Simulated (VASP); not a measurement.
# SmMg3 (Fm-3m) in VASP: single point with PBEsol+U

Aim: the single point of SmMg3 with PBEsol+U.

Everything below comes from runs of VASP 6.6.1. Logs are shortened: lines on timing, memory, paths and dates and some standing lists are left out, and cuts for length are marked.

### Step 1. The cell of the first run

The structure is cubic, space group Fm-3m (No. 225). The conventional cell has a = 7.371 Å, b = 7.371 Å, c = 7.371 Å, α = 90.00°, β = 90.00°, γ = 90.00°. Sm (site symmetry m-3m) has 14 Mg at 3.19 to 3.69 Å within 4.2 Å. Mg (site symmetry -43m) has 10 Mg at 3.19 to 3.69 Å and 4 Sm at 3.19 Å within 4.2 Å. Within 4.2 Å of Mg (site symmetry m-3m) lie 8 Mg at 3.19 Å and 6 Sm at 3.69 Å.

### Step 2. Single point, PBEsol+U, collinear spin, ferromagnetic start

INCAR

```
PREC = Accurate ; ENCUT = 520
EDIFF = 1E-6 ; ISMEAR = -1
SIGMA = 0.05 ; LREAL = False
LASPH = True ; NELM = 150
ALGO = Normal ; ISIF = 2
LWAVE = False ; LCHARG = False
ISPIN = 2 ; MAGMOM = 5 0 0 0
LORBIT = 11 ; LMAXMIX = 6
LDAU = True ; LDAUTYPE = 2
LDAUL = 3 -1 ; LDAUU = 6 0
LDAUJ = 0 0 ; LDAUPRINT = 1
GGA = PS ; NBANDS = 23
```

KPOINTS

```
Automatic mesh
0
Gamma
  8 8 8
```

POSCAR

```
SmMg3
1.0
    0.0000000000      3.6855000000      3.6855000000
    3.6855000000      0.0000000000      3.6855000000
    3.6855000000      3.6855000000      0.0000000000
Sm Mg
1 3
Direct
    0.0000000000      0.0000000000      0.0000000000
    0.7500000000      0.7500000000      0.7500000000
    0.2500000000      0.2500000000      0.2500000000
    0.5000000000      0.5000000000      0.5000000000
```

Potentials or basis: VASP PAW PBE potentials, release 64 (Sm, Mg).

Started as:

```console
cat potpaw_PBE.64/Sm/POTCAR potpaw_PBE.64/Mg/POTCAR > POTCAR
mpirun -np 1 vasp_std > vasp.out
```

OUTCAR:

```text
PREC = Accurate
   ENCUT = 520
   EDIFF = 1E-6
   ISMEAR = -1
   LREAL = False
   LASPH = True
   NELM = 150
   ISIF = 2
   ISPIN = 2
   LORBIT = 11
   GGA = PS

 ion  position               nearest neighbor table
   1  0.000  0.000  0.000-   2 3.19   2 3.19   2 3.19   3 3.19   3 3.19   3 3.19   3 3.19   2 3.19

   2  0.750  0.750  0.750-   4 3.19   4 3.19   4 3.19   1 3.19   1 3.19   1 3.19   4 3.19   1 3.19

   3  0.250  0.250  0.250-   1 3.19   1 3.19   1 3.19   4 3.19   4 3.19   4 3.19   4 3.19   1 3.19

   4  0.500  0.500  0.500-   3 3.19   3 3.19   3 3.19   2 3.19   2 3.19   2 3.19   3 3.19   2 3.19

  LATTYP: Found a face centered cubic cell.
 ALAT       =     7.3710000000

  Lattice vectors:

 A1 = (   0.0000000000,   3.6855000000,   3.6855000000)
 A2 = (   3.6855000000,   0.0000000000,   3.6855000000)
 A3 = (   3.6855000000,   3.6855000000,   0.0000000000)

Analysis of symmetry for initial positions (statically):
=====================================================================
 Subroutine PRICEL returns:
 Original cell was already a primitive cell.

 Routine SETGRP: Setting up the symmetry group for a
 face centered cubic supercell.

 Subroutine GETGRP returns: Found 48 space group operations
 (whereof 48 operations were pure point group operations)
 out of a pool of 48 trial point group operations.

The static configuration has the point symmetry O_h .

Analysis of symmetry for dynamics (positions and initial velocities):
=====================================================================
 Subroutine PRICEL returns:
 Original cell was already a primitive cell.

 Routine SETGRP: Setting up the symmetry group for a
 face centered cubic supercell.

 Subroutine GETGRP returns: Found 48 space group operations
 (whereof 48 operations were pure point group operations)
 out of a pool of 48 trial point group operations.

The dynamic configuration has the point symmetry O_h .

Analysis of structural, dynamic, and magnetic symmetry:
=====================================================================
 Subroutine PRICEL returns:
 Original cell was already a primitive cell.

 Routine SETGRP: Setting up the symmetry group for a
 face centered cubic supercell.

 Subroutine GETGRP returns: Found 48 space group operations
 (whereof 48 operations were pure point group operations)
 out of a pool of 48 trial point group operations.

The overall configuration has the point symmetry O_h .

 Subroutine INISYM returns: Found 48 space group operations
 (whereof 48 operations are pure point group operations),
 and found     1 'primitive' translations

----------------------------------------------------------------------------------------

                                     Primitive cell

  volume of cell :     100.1196

  direct lattice vectors                    reciprocal lattice vectors
     0.000000000  3.685500000  3.685500000    -0.135666802  0.135666802  0.135666802
[... 132 lines left out ...]

 onsite density matrix

spin component  1

  0.8115 -0.0000  0.2151 -0.0000  0.0000  0.0000 -0.0000
 -0.0000  0.9768 -0.0000 -0.0000  0.0000 -0.0000  0.0000
  0.2151 -0.0000  0.7005  0.0000 -0.0000 -0.0000 -0.0000
 -0.0000 -0.0000  0.0000  0.9781 -0.0000  0.0000  0.0000
  0.0000  0.0000 -0.0000 -0.0000  0.7005 -0.0000 -0.2151
  0.0000 -0.0000 -0.0000  0.0000 -0.0000  0.5339  0.0000
 -0.0000  0.0000 -0.0000  0.0000 -0.2151  0.0000  0.8115

spin component  2

  0.0005  0.0000 -0.0002  0.0000 -0.0000 -0.0000  0.0000
  0.0000  0.0003  0.0000  0.0000 -0.0000 -0.0000 -0.0000
 -0.0002  0.0000  0.0006 -0.0000  0.0000  0.0000 -0.0000
  0.0000  0.0000 -0.0000  0.0004  0.0000  0.0000 -0.0000
 -0.0000 -0.0000  0.0000  0.0000  0.0006 -0.0000  0.0002
 -0.0000 -0.0000  0.0000  0.0000 -0.0000  0.0007 -0.0000
  0.0000 -0.0000 -0.0000 -0.0000  0.0002 -0.0000  0.0005

 occupancies and eigenvectors

  o =  0.0003  v =  0.0000  0.0000  0.0000  0.0000  0.0000  0.0000  0.0000 -0.0000  1.0000 -0.0000  0.0000 -0.0000  0.0000  0.0000      0.0000  0.0000  0.0000  0.0000  0.0000  0.0000  0.0000  0.0000  0.0000  0.0000  0.0000  0.0000  0.0000  0.0000
  o =  0.0004  v =  0.0000  0.0000  0.0000  0.0000  0.0000  0.0000  0.0000  0.0019 -0.0000  0.0014  0.0005 -0.6124  0.0000  0.7906      0.0000  0.0000  0.0000  0.0000  0.0000  0.0000  0.0000  0.0000  0.0000  0.0000  0.0000  0.0000  0.0000  0.0000
  o =  0.0004  v =  0.0000  0.0000  0.0000  0.0000  0.0000  0.0000  0.0000 -0.7906 -0.0000 -0.6124 -0.0000 -0.0014 -0.0000  0.0019      0.0000  0.0000  0.0000  0.0000  0.0000  0.0000  0.0000  0.0000  0.0000  0.0000  0.0000  0.0000  0.0000  0.0000
  o =  0.0004  v =  0.0000  0.0000  0.0000  0.0000  0.0000  0.0000  0.0000  0.0000  0.0000  0.0000 -1.0000 -0.0003  0.0000  0.0004      0.0000  0.0000  0.0000  0.0000  0.0000  0.0000  0.0000  0.0000  0.0000  0.0000  0.0000  0.0000  0.0000  0.0000
  o =  0.0007  v =  0.0000  0.0000  0.0000  0.0000  0.0000  0.0000  0.0000 -0.0004  0.0000  0.0005 -0.0000 -0.7906 -0.0024 -0.6124      0.0000  0.0000  0.0000  0.0000  0.0000  0.0000  0.0000  0.0000  0.0000  0.0000  0.0000  0.0000  0.0000  0.0000
  o =  0.0007  v =  0.0000  0.0000  0.0000  0.0000  0.0000  0.0000  0.0000  0.6123 -0.0000 -0.7905  0.0000 -0.0005  0.0112 -0.0004      0.0000  0.0000  0.0000  0.0000  0.0000  0.0000  0.0000  0.0000  0.0000  0.0000  0.0000  0.0000  0.0000  0.0000
  o =  0.0007  v =  0.0000  0.0000  0.0000  0.0000  0.0000  0.0000  0.0000  0.0069  0.0000 -0.0089 -0.0000  0.0019 -0.9999  0.0015      0.0000  0.0000  0.0000  0.0000  0.0000  0.0000  0.0000  0.0000  0.0000  0.0000  0.0000  0.0000  0.0000  0.0000
  o =  0.5339  v =  0.0000 -0.0000 -0.0000 -0.0000  0.0488  0.9981  0.0378  0.0000  0.0000  0.0000  0.0000  0.0000  0.0000  0.0000      0.0000  0.0000  0.0000  0.0000  0.0000  0.0000  0.0000  0.0000  0.0000  0.0000  0.0000  0.0000  0.0000  0.0000
  o =  0.5339  v =  0.6124  0.0000 -0.7906  0.0000 -0.0000 -0.0000  0.0000  0.0000  0.0000  0.0000  0.0000  0.0000  0.0000  0.0000      0.0000  0.0000  0.0000  0.0000  0.0000  0.0000  0.0000  0.0000  0.0000  0.0000  0.0000  0.0000  0.0000  0.0000
  o =  0.5339  v =  0.0000  0.0000  0.0000 -0.0000 -0.7891  0.0617 -0.6112  0.0000  0.0000  0.0000  0.0000  0.0000  0.0000  0.0000      0.0000  0.0000  0.0000  0.0000  0.0000  0.0000  0.0000  0.0000  0.0000  0.0000  0.0000  0.0000  0.0000  0.0000
  o =  0.9768  v =  0.0000  1.0000 -0.0000 -0.0000  0.0000 -0.0000 -0.0000  0.0000  0.0000  0.0000  0.0000  0.0000  0.0000  0.0000      0.0000  0.0000  0.0000  0.0000  0.0000  0.0000  0.0000  0.0000  0.0000  0.0000  0.0000  0.0000  0.0000  0.0000
  o =  0.9781  v =  0.0000 -0.0000  0.0000 -0.9671  0.1557 -0.0000 -0.2010  0.0000  0.0000  0.0000  0.0000  0.0000  0.0000  0.0000      0.0000  0.0000  0.0000  0.0000  0.0000  0.0000  0.0000  0.0000  0.0000  0.0000  0.0000  0.0000  0.0000  0.0000
  o =  0.9781  v = -0.7906  0.0000 -0.6124  0.0000 -0.0000 -0.0000  0.0000  0.0000  0.0000  0.0000  0.0000  0.0000  0.0000  0.0000      0.0000  0.0000  0.0000  0.0000  0.0000  0.0000  0.0000  0.0000  0.0000  0.0000  0.0000  0.0000  0.0000  0.0000
  o =  0.9781  v =  0.0000 -0.0000 -0.0000  0.2543  0.5922 -0.0000 -0.7646  0.0000  0.0000  0.0000  0.0000  0.0000  0.0000  0.0000      0.0000  0.0000  0.0000  0.0000  0.0000  0.0000  0.0000  0.0000  0.0000  0.0000  0.0000  0.0000  0.0000  0.0000

 number of electron      22.0000000 magnetization       5.8194170

 Free energy of the ion-electron system (eV)
  ---------------------------------------------------
  ext. energy  EPLUGINS =         0.00000000
  ---------------------------------------------------
  free energy    TOTEN  =       -12.59033368 eV

  energy without entropy =      -12.51828385  energy(sigma->0) =      -12.55430876

 E-fermi :   2.5552     XC(G=0):  -9.0919

 val. band max:        2.5518819808   @ k =   0.1250   0.1250   0.0000
 cond. band min:       2.5649969830   @ k =   0.0000   0.0000   0.0000
 fundamental gap:      0.0131150021
 Fermi energy:         2.5552094604

 spin component 1

 k-point     1 :       0.0000    0.0000    0.0000
  band No.  band energies     occupation
      1     -37.2265      1.00000
      2     -16.8860      1.00000
      3     -16.8860      1.00000
      4     -16.8860      1.00000
      5      -3.4267      1.00000
      6      -0.5006      1.00000
[... 1241 lines left out ...]
     22       9.7842      0.00000
     23       9.8158      0.00000

 [... further k-points ...]

------------------------ aborting loop because EDIFF is reached ----------------------------------------

  FORCE on cell =-STRESS in cart. coord.  units (eV):
  Direction    XX          YY          ZZ          XY          YZ          ZX
  --------------------------------------------------------------------------------------
  -------------------------------------------------------------------------------------
  Total        0.2556788      0.2556788      0.2556788      0.0000000      0.0000000     -0.0000000
  in kB        4.0915328      4.0915328      4.0915328      0.0000000      0.0000000     -0.0000000
  external PRESSURE =       4.0915328 kB  Pullay stress =       0.0000000 kB

 VOLUME and BASIS-vectors are now :
 -----------------------------------------------------------------------------
  energy-cutoff  :      520.00
  volume of cell :      100.12
      direct lattice vectors                 reciprocal lattice vectors
     0.000000000  3.685500000  3.685500000    -0.135666802  0.135666802  0.135666802
     3.685500000  0.000000000  3.685500000     0.135666802 -0.135666802  0.135666802
     3.685500000  3.685500000  0.000000000     0.135666802  0.135666802 -0.135666802

 POSITION                                       TOTAL-FORCE (eV/Angst)
 -----------------------------------------------------------------------------------
      0.00000      0.00000      0.00000        -0.000000      0.000000     -0.000000
      5.52825      5.52825      5.52825         0.000000      0.000000      0.000000
      1.84275      1.84275      1.84275         0.000000     -0.000000     -0.000000
      3.68550      3.68550      3.68550        -0.000000      0.000000     -0.000000
 -----------------------------------------------------------------------------------
    total drift:                               -0.000000      0.000000     -0.000000

  FREE ENERGIE OF THE ION-ELECTRON SYSTEM (eV)
  ---------------------------------------------------
  free  energy   TOTEN  =       -12.5903336765 eV

  energy  without entropy=      -12.5182838453  energy(sigma->0) =      -12.55430876

 total charge

# of ion       s       p       d       f       tot
--------------------------------------------------
    1        2.035   5.613   0.490   5.510  13.648
    2        0.235   0.128   0.010   0.000   0.373
    3        0.235   0.128   0.010   0.000   0.373
    4        0.196   0.134   0.009   0.000   0.340
--------------------------------------------------
tot          2.701   6.004   0.518   5.510  14.733

 magnetization (x)

# of ion       s       p       d       f       tot
--------------------------------------------------
    1       -0.011  -0.084   0.092   5.503   5.500
    2       -0.002   0.004   0.001   0.000   0.002
    3       -0.002   0.004   0.001   0.000   0.002
    4       -0.006  -0.007   0.001   0.000  -0.012
--------------------------------------------------
tot         -0.022  -0.083   0.095   5.503   5.493
```

It took 3.6 min on 1 thread of Intel Xeon Platinum 8488C (Sapphire Rapids), shared host; peak memory 0.35 GiB.

What came out:

- Free energy: -12.5903 eV
- Pressure: 0.4 GPa
- Net moment: 5.82 μB per cell
- Site moments: Sm +5.50; Mg +0.00, -0.01 (each value once) μB
- Valence electrons inside the program's atomic spheres: Sm 13.65; Mg 0.37, 0.34 (each value once)

Levels at points of the mesh, in eV from the Fermi level:
Spin up:
| k point | band 11 | band 12 | band 13 | band 14 | band 15 | band 16 | band 17 | band 18 |
| --- | --- | --- | --- | --- | --- | --- | --- | --- |
| (0.00, 0.00, 0.00) | -0.46 | -0.46 | 0.01 | 0.01 | 0.01 | 1.23 | 1.23 | 2.32 |
| (0.50, 0.00, 0.00) | -0.64 | -0.64 | -0.09 | -0.09 | 0.01 | 1.44 | 1.73 | 2.00 |
| (0.50, 0.50, 0.00) | -1.99 | -0.51 | -0.51 | -0.05 | 0.25 | 0.25 | 0.53 | 2.17 |
Spin down:
```tsv
k point	band 5	band 6	band 7	band 8	band 9	band 10	band 11	band 12
(0.00, 0.00, 0.00)	-5.86	-0.15	-0.15	-0.15	1.69	1.69	2.21	2.21
(0.50, 0.00, 0.00)	-3.72	-3.57	-0.41	-0.41	1.57	1.94	2.22	2.22
(0.50, 0.50, 0.00)	-3.34	-2.75	-1.79	-0.17	-0.17	0.89	2.82	2.82
```

Eigenvalues of the final occupation matrices:
```
    site  spin  trace                         eigenvalues
site 1 f     1   5.51  0.53 0.53 0.53 0.98 0.98 0.98 0.98
site 1 f     2   0.00  0.00 0.00 0.00 0.00 0.00 0.00 0.00
```

Caveat: the magnetic or orbital state may not be the lowest; the PAW data sets were made with another functional, which shifts forces and pressure a little; spin-orbit coupling is left out, which moves the levels of the heavy elements. The state reached can hang on the start; a lower one may exist.
